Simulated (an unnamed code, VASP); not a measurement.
# ZrSe2: VASP beside the unnamed code, part 2 of 2

One calculation is typed for both programs; each brings its own data sets. How far apart do they land? The cell is taken from a series of runs on this material, whose earlier steps may have relaxed, scaled, displaced or heated it; both programs get it as it stands.

VASP 6.6.1 and the unnamed code.

So far: The starting structure; VASP: zone-centre phonons, LDA.

**3. The unnamed code: zone-centre phonons, LDA**

Level of this step: the unnamed code beside VASP: Kohn-Sham DFT, plane waves, LDA (unnamed code).

The unnamed code runs on its default PAW (the set named soft_2) files.

The same cell, functional (in two slightly different forms), mesh and smearing now go to the unnamed code, which takes its cutoff from its data sets.

input.yaml

```yaml
crystal:
  lattice:
    - [3.696925089, 0.0, 0.0]
    - [-1.8484625445, 3.201631043, 0.0]
    - [0.0, 0.0, 5.9530062794]
  atoms:
    - { symbol: Zr, position: [0.0, 0.0, 0.0] }
    - { symbol: Se, position: [0.3333333333, 0.6666666667, 0.2656511238] }
    - { symbol: Se, position: [0.6666666667, 0.3333333333, 0.7343488762] }
kpoints:
  mp_grid: { grid: [9, 9, 6] }
hamiltonian:
  xc: lda
scf:
  occupations: { method: gaussian, width: 0.02 }
output:
  eigenvalues: true
phonons:
  method: dfpt
```

Launch:

```sh
> dft run input.yaml --threads 4 --pin off --max-ram 16384MiB --backend cpu --events-out ev --progress --plain --runs-dir out
```

Numbers of over 12 decimals in the logs are rounded to 6 here.

Log:

```text
Engine: dft, aarch64-unknown-linux-gnu
Pseudopotentials: kind: paw
Pseudopotential: Zr, paw, valence charge 12, recommended cutoff 420 eV (normal), Zr.paw
Pseudopotential: Se, paw, valence charge 16, recommended cutoff 420 eV (normal), Se.paw
Functional definition: SPW92
  exchange = slater_x
  correlation = pw_c
Crystal: 3 atoms, lattice volume = 70.461 Å³
Basis set: ecut = 420 eV, 1387 PW (Γ), exchange–correlation on 50×50×80 points (8 copies of the dense FFT grid, shifted against one another)
Bands: 27, of which v1, the nominal top of the filled ones, is band 22 counted from 1 (21 counted from 0)
Symmetry: 12 space group operations
k-points: 140 of 486 (irreducible under 2 space group operations, time reversal used)
Non-local potential: Zr, projectors of the file, l = 0: 3, l = 1: 2, l = 2: 2, l = 3: 2
Non-local potential: Se, projectors of the file, l = 0: 2, l = 1: 2, l = 2: 3, l = 3: 1
PAW form: soft (Blöchl's): semilocal exchange-correlation on the pseudo side does not see the compensation charge
PAW frozen core: Zr, regenerated for the run's functional, and the local potential with it (the file was generated under x = pbe(κ = 0.804, μ = 0.219515), c = pbe(β = 0.066725))
PAW frozen core: Se, regenerated for the run's functional, and the local potential with it (the file was generated under x = pbe(κ = 0.804, μ = 0.219515), c = pbe(β = 0.066725))
PAW one-centre angular grid: Zr, 590 points (default); XC on 64 Gauss nodes
PAW one-centre angular grid: Se, 590 points (default); XC on 64 Gauss nodes
Initial density: superposition of atomic densities (neutral atoms: chi_scale 0, normalization atom), corrected by the library's trained network
Initial wavefunctions: pseudopotential atomic-orbital guess
Functional: x = slater, c = lda
SCF iter   1: F=—  HF=-14848.034445 eV  |F-HF|=—  |Δ(HF+E_count)|=         —  Δρ=4.67e-3  dr2=6.22e-3  ethr=1.77e-3  ⟨swp⟩=6.0  Hψ=14606  notcnv=0
preconditioner: auto → LDOS  [insulator: Δε(μ)=0.054 eV  Ē_g=8.147 eV  σ=0.020 eV  W_gap=0.83  n_scr=22 (ndim 8)  ℏωp=17.7 eV  f_vac=0.026  D(μ)=0.45/eV (n_scr^D=2)  ε∞_Penn≈5.7  β→1.0]
SCF iter   2: F=—  HF=-14848.034620 eV  |F-HF|=—  |Δ(HF+E_count)|=   1.76e-4  Δρ=1.93e-3  dr2=7.10e-3  ethr=1.41e-5  ⟨swp⟩=2.0  Hψ=8527  notcnv=0  defer=136
SCF iter   3: F=—  HF=-14848.033377 eV  |F-HF|=—  |Δ(HF+E_count)|=   1.24e-3  Δρ=4.16e-4  dr2=2.45e-4  ethr=1.41e-5  ⟨swp⟩=2.0  Hψ=5042  notcnv=0  defer=136
SCF iter   4: F=—  HF=-14848.033342 eV  |F-HF|=—  |Δ(HF+E_count)|=   3.54e-5  Δρ=1.32e-4  dr2=3.48e-5  ethr=5.56e-7  ⟨swp⟩=2.0  Hψ=4765  notcnv=0  defer=136
SCF iter   5: F=—  HF=-14848.033333 eV  |F-HF|=—  |Δ(HF+E_count)|=   8.99e-6  Δρ=3.14e-5  dr2=1.33e-6  ethr=7.92e-8  ⟨swp⟩=2.0  Hψ=4646  notcnv=0  defer=136
SCF iter   6: F=—  HF=-14848.033333 eV  |F-HF|=—  |Δ(HF+E_count)|=   5.40e-7  Δρ=6.15e-6  dr2=2.55e-8  ethr=3.01e-9  ⟨swp⟩=2.9  Hψ=7013  notcnv=0  defer=136
SCF iter   7: F=—  HF=-14848.033333 eV  |F-HF|=—  |Δ(HF+E_count)|=   2.66e-9  Δρ=1.67e-6  dr2=1.91e-9  ethr=5.79e-11  ⟨swp⟩=2.0  Hψ=6579  notcnv=0  defer=136
SCF iter   8: F=—  HF=-14848.033333 eV  |F-HF|=—  |Δ(HF+E_count)|=  4.49e-10  Δρ=2.31e-7  dr2=2.07e-11  ethr=4.34e-12  ⟨swp⟩=2.0  Hψ=6583  notcnv=0  defer=136
SCF iter   9: F=-14848.033333 eV  HF=-14848.033333 eV  |F-HF|=3.64e-12  |Δ(HF+E_count)|=  9.09e-12  Δρ=3.90e-8  dr2=5.25e-13  ethr=1.00e-12  ⟨swp⟩=7.8  Hψ=18010  notcnv=0
SCF 1 converged in 9 iterations: F = -14848.033333 eV  dr2 = 5.25e-13
  greatest PAW one-centre occupation: 1.000 electrons in one spin orbital (limit 2), on the Se atom at site 2 (counted from 0), in its partial waves of l = 2
DFPT response loops at Γ: preconditioner auto → Kerker (q_TF=auto, 2.522 Å⁻¹) (partly filled bands, converged f_vac=0.024); β = 1.00, the filter's whole step (`scf.mixing.beta` (0.50) is not read by the response loops under this deck's `scf.mixing.preconditioner`; to damp them name `kerker` or `kerker_dos`, under which they read `scf.mixing.beta`, and type it under 1.00, their step now; both keys bind the ground state too); Broyden in place of MSR1
SCF converged after 9 iterations
Free energy (F): -14848.033333 eV
Harris-Foulkes:  -14848.033333 eV  (|F-HF|=3.64e-12)
Internal energy: -14848.033212 eV  (E = F + TS)
E sigma→0 (E₀):  -14848.033272 eV
Entropy (-TS):   -0.000120 eV (-0.040 meV/atom)
Fermi energy:    9.945600 eV
--- Per-component energies (eV) ---
  E_band       = -855.343268
  E_kinetic    = 574.347978
  E_local      = -5524.236546  (includes V_loc(G=0)·N_el)
  E_nonlocal   = -1096.462103
  E_hartree    = 2617.940066
  E_xc         = -369.719051
  E_vxc        = -390.222034  (∫ρ·V_xc dr)
  E_paw        = -6501.934891  (= ΣΔE_a)
  E_vpaw       = 345.350503  (= ΣTr[D̂ρ^β])
  E_aug_tail   = -0.001189  (compensation charges beyond the density's cutoff)
  E_ewald      = -4552.772602
  E_core_change = 4.805125  (= ΣΔE_core)
  E_smearing   = -0.000120  (= −TS)
  E_closure    = -0.000000  (closes the sum)
  Σ components = -14848.033333   (vs F -14848.033333, Δ=0.00e0)
--- Band table (eV; the first three rows and the last of 140) ---
  k-point 0: bands = [... 18 lower, 7.1479, 9.9224, 9.9224, 10.0475, 10.8875, 10.8875, 11.1638, 14.0524, ... 1 higher]
  k-point 1: bands = [... 18 lower, 7.1686, 9.3014, 9.8441, 9.8441, 10.8762, 10.8762, 11.4740, 14.2055, ... 1 higher]
  k-point 2: bands = [... 18 lower, 7.2121, 8.0945, 9.6945, 9.6945, 10.8522, 10.8522, 11.6845, 14.5265, ... 1 higher]
  k-point 139: bands = [... 18 lower, 7.3051, 7.4268, 7.7042, 8.3368, 11.3382, 11.4440, 12.8140, 14.0434, ... 1 higher]
--- Phonons (Γ-DFPT): 4 representative perturbations + reference, on 140 of 486 k-points (Σ response iterations 12) ---
  k mesh reduced under 2 symmetry operations, with k and −k counted as one. Each operation leaves every solved perturbation unchanged. A smaller set is not used because it would not reduce the number of displacements times k-points to solve
  ASR residual: 7.003e-5 → 0.000e0 eV/Å²; symmetrization residual: 2.871e-5 eV/Å²
  ASR residual per site (eV/Å²): 2.29e-5 7.00e-5 7.00e-5
  Γ frequencies (cm⁻¹): 0.00 0.00 0.00 108.80 108.80 144.81 144.81 193.76 250.30
  non-analytic LO–TO correction: not included (Born effective charges unavailable; polar crystals: no LO–TO splitting at Γ)
```

The job ended after 32 s (4 threads of Arm Neoverse V1, shared host; peak memory 1.1 GiB).

In the SCF lines HF is the Harris–Foulkes energy and dr2 the Hartree energy of the density residual, in eV; the loop may stop once dr2 is under the threshold and the program's other checks hold. Hψ counts applications of the Hamiltonian.

**4. Side by side**

Known differences besides the potentials themselves: the data sets hold 44 valence electrons in the unnamed code (on its default PAW (the set named soft_2) files) and 24 in VASP; the cutoff is 420 eV in the unnamed code and 500 eV in VASP; VASP's log shows a relativistic correction to its local exchange, the unnamed code's none. Total energies have different zeros and are not compared.

Both answers:

```csv
quantity,unnamed code,VASP,difference
optical mode 1 to 2 (cm⁻¹),108.8,112.1,-2.92 %
optical mode 3 to 4 (cm⁻¹),144.8,144.9,-0.03 %
optical mode 5 (cm⁻¹),193.8,193.1,+0.32 %
optical mode 6 (cm⁻¹),250.3,251.3,-0.41 %
```

Modes are paired by rising frequency, not by their patterns, so a pair may set unlike modes beside each other; they are those without the splitting of longitudinal modes.

**5. Results**

* r.m.s. difference of the optical zone-centre modes, each program's sorted by frequency (zone-centre phonons, LDA): 2.0 cm⁻¹
* difference in optical mode 1 to 2 (zone-centre phonons, LDA): -2.9 %

In words: The r.m.s. difference of the optical zone-centre modes, each program's sorted by frequency is 2.0 cm⁻¹ (zone-centre phonons, LDA). The data sets hold unlike numbers of valence electrons (44 in the unnamed code and 24 in VASP), so part of the differences may come from the potentials. Among the rows given in per cent, the largest difference of the zone-centre phonons, LDA pair is in optical mode 1 to 2, -2.9 %. How closely two codes agree says nothing of how well the functional describes the real material.

[Lines on the potential files, build, host, timing and source positions are cut from VASP's logs without a mark.]

[Logs are printed without paths, hosts, clocks, repeated set-up lines and the standing remarks that a program may print on its own settings, such as how far it seeks lower states.]

[Hosts, paths, dates, database ids (printed as entryN), source tags and the programs' standing remarks are cut or masked in the printed files.]

[VASP runs that did not converge can be left out without a line of their own.]
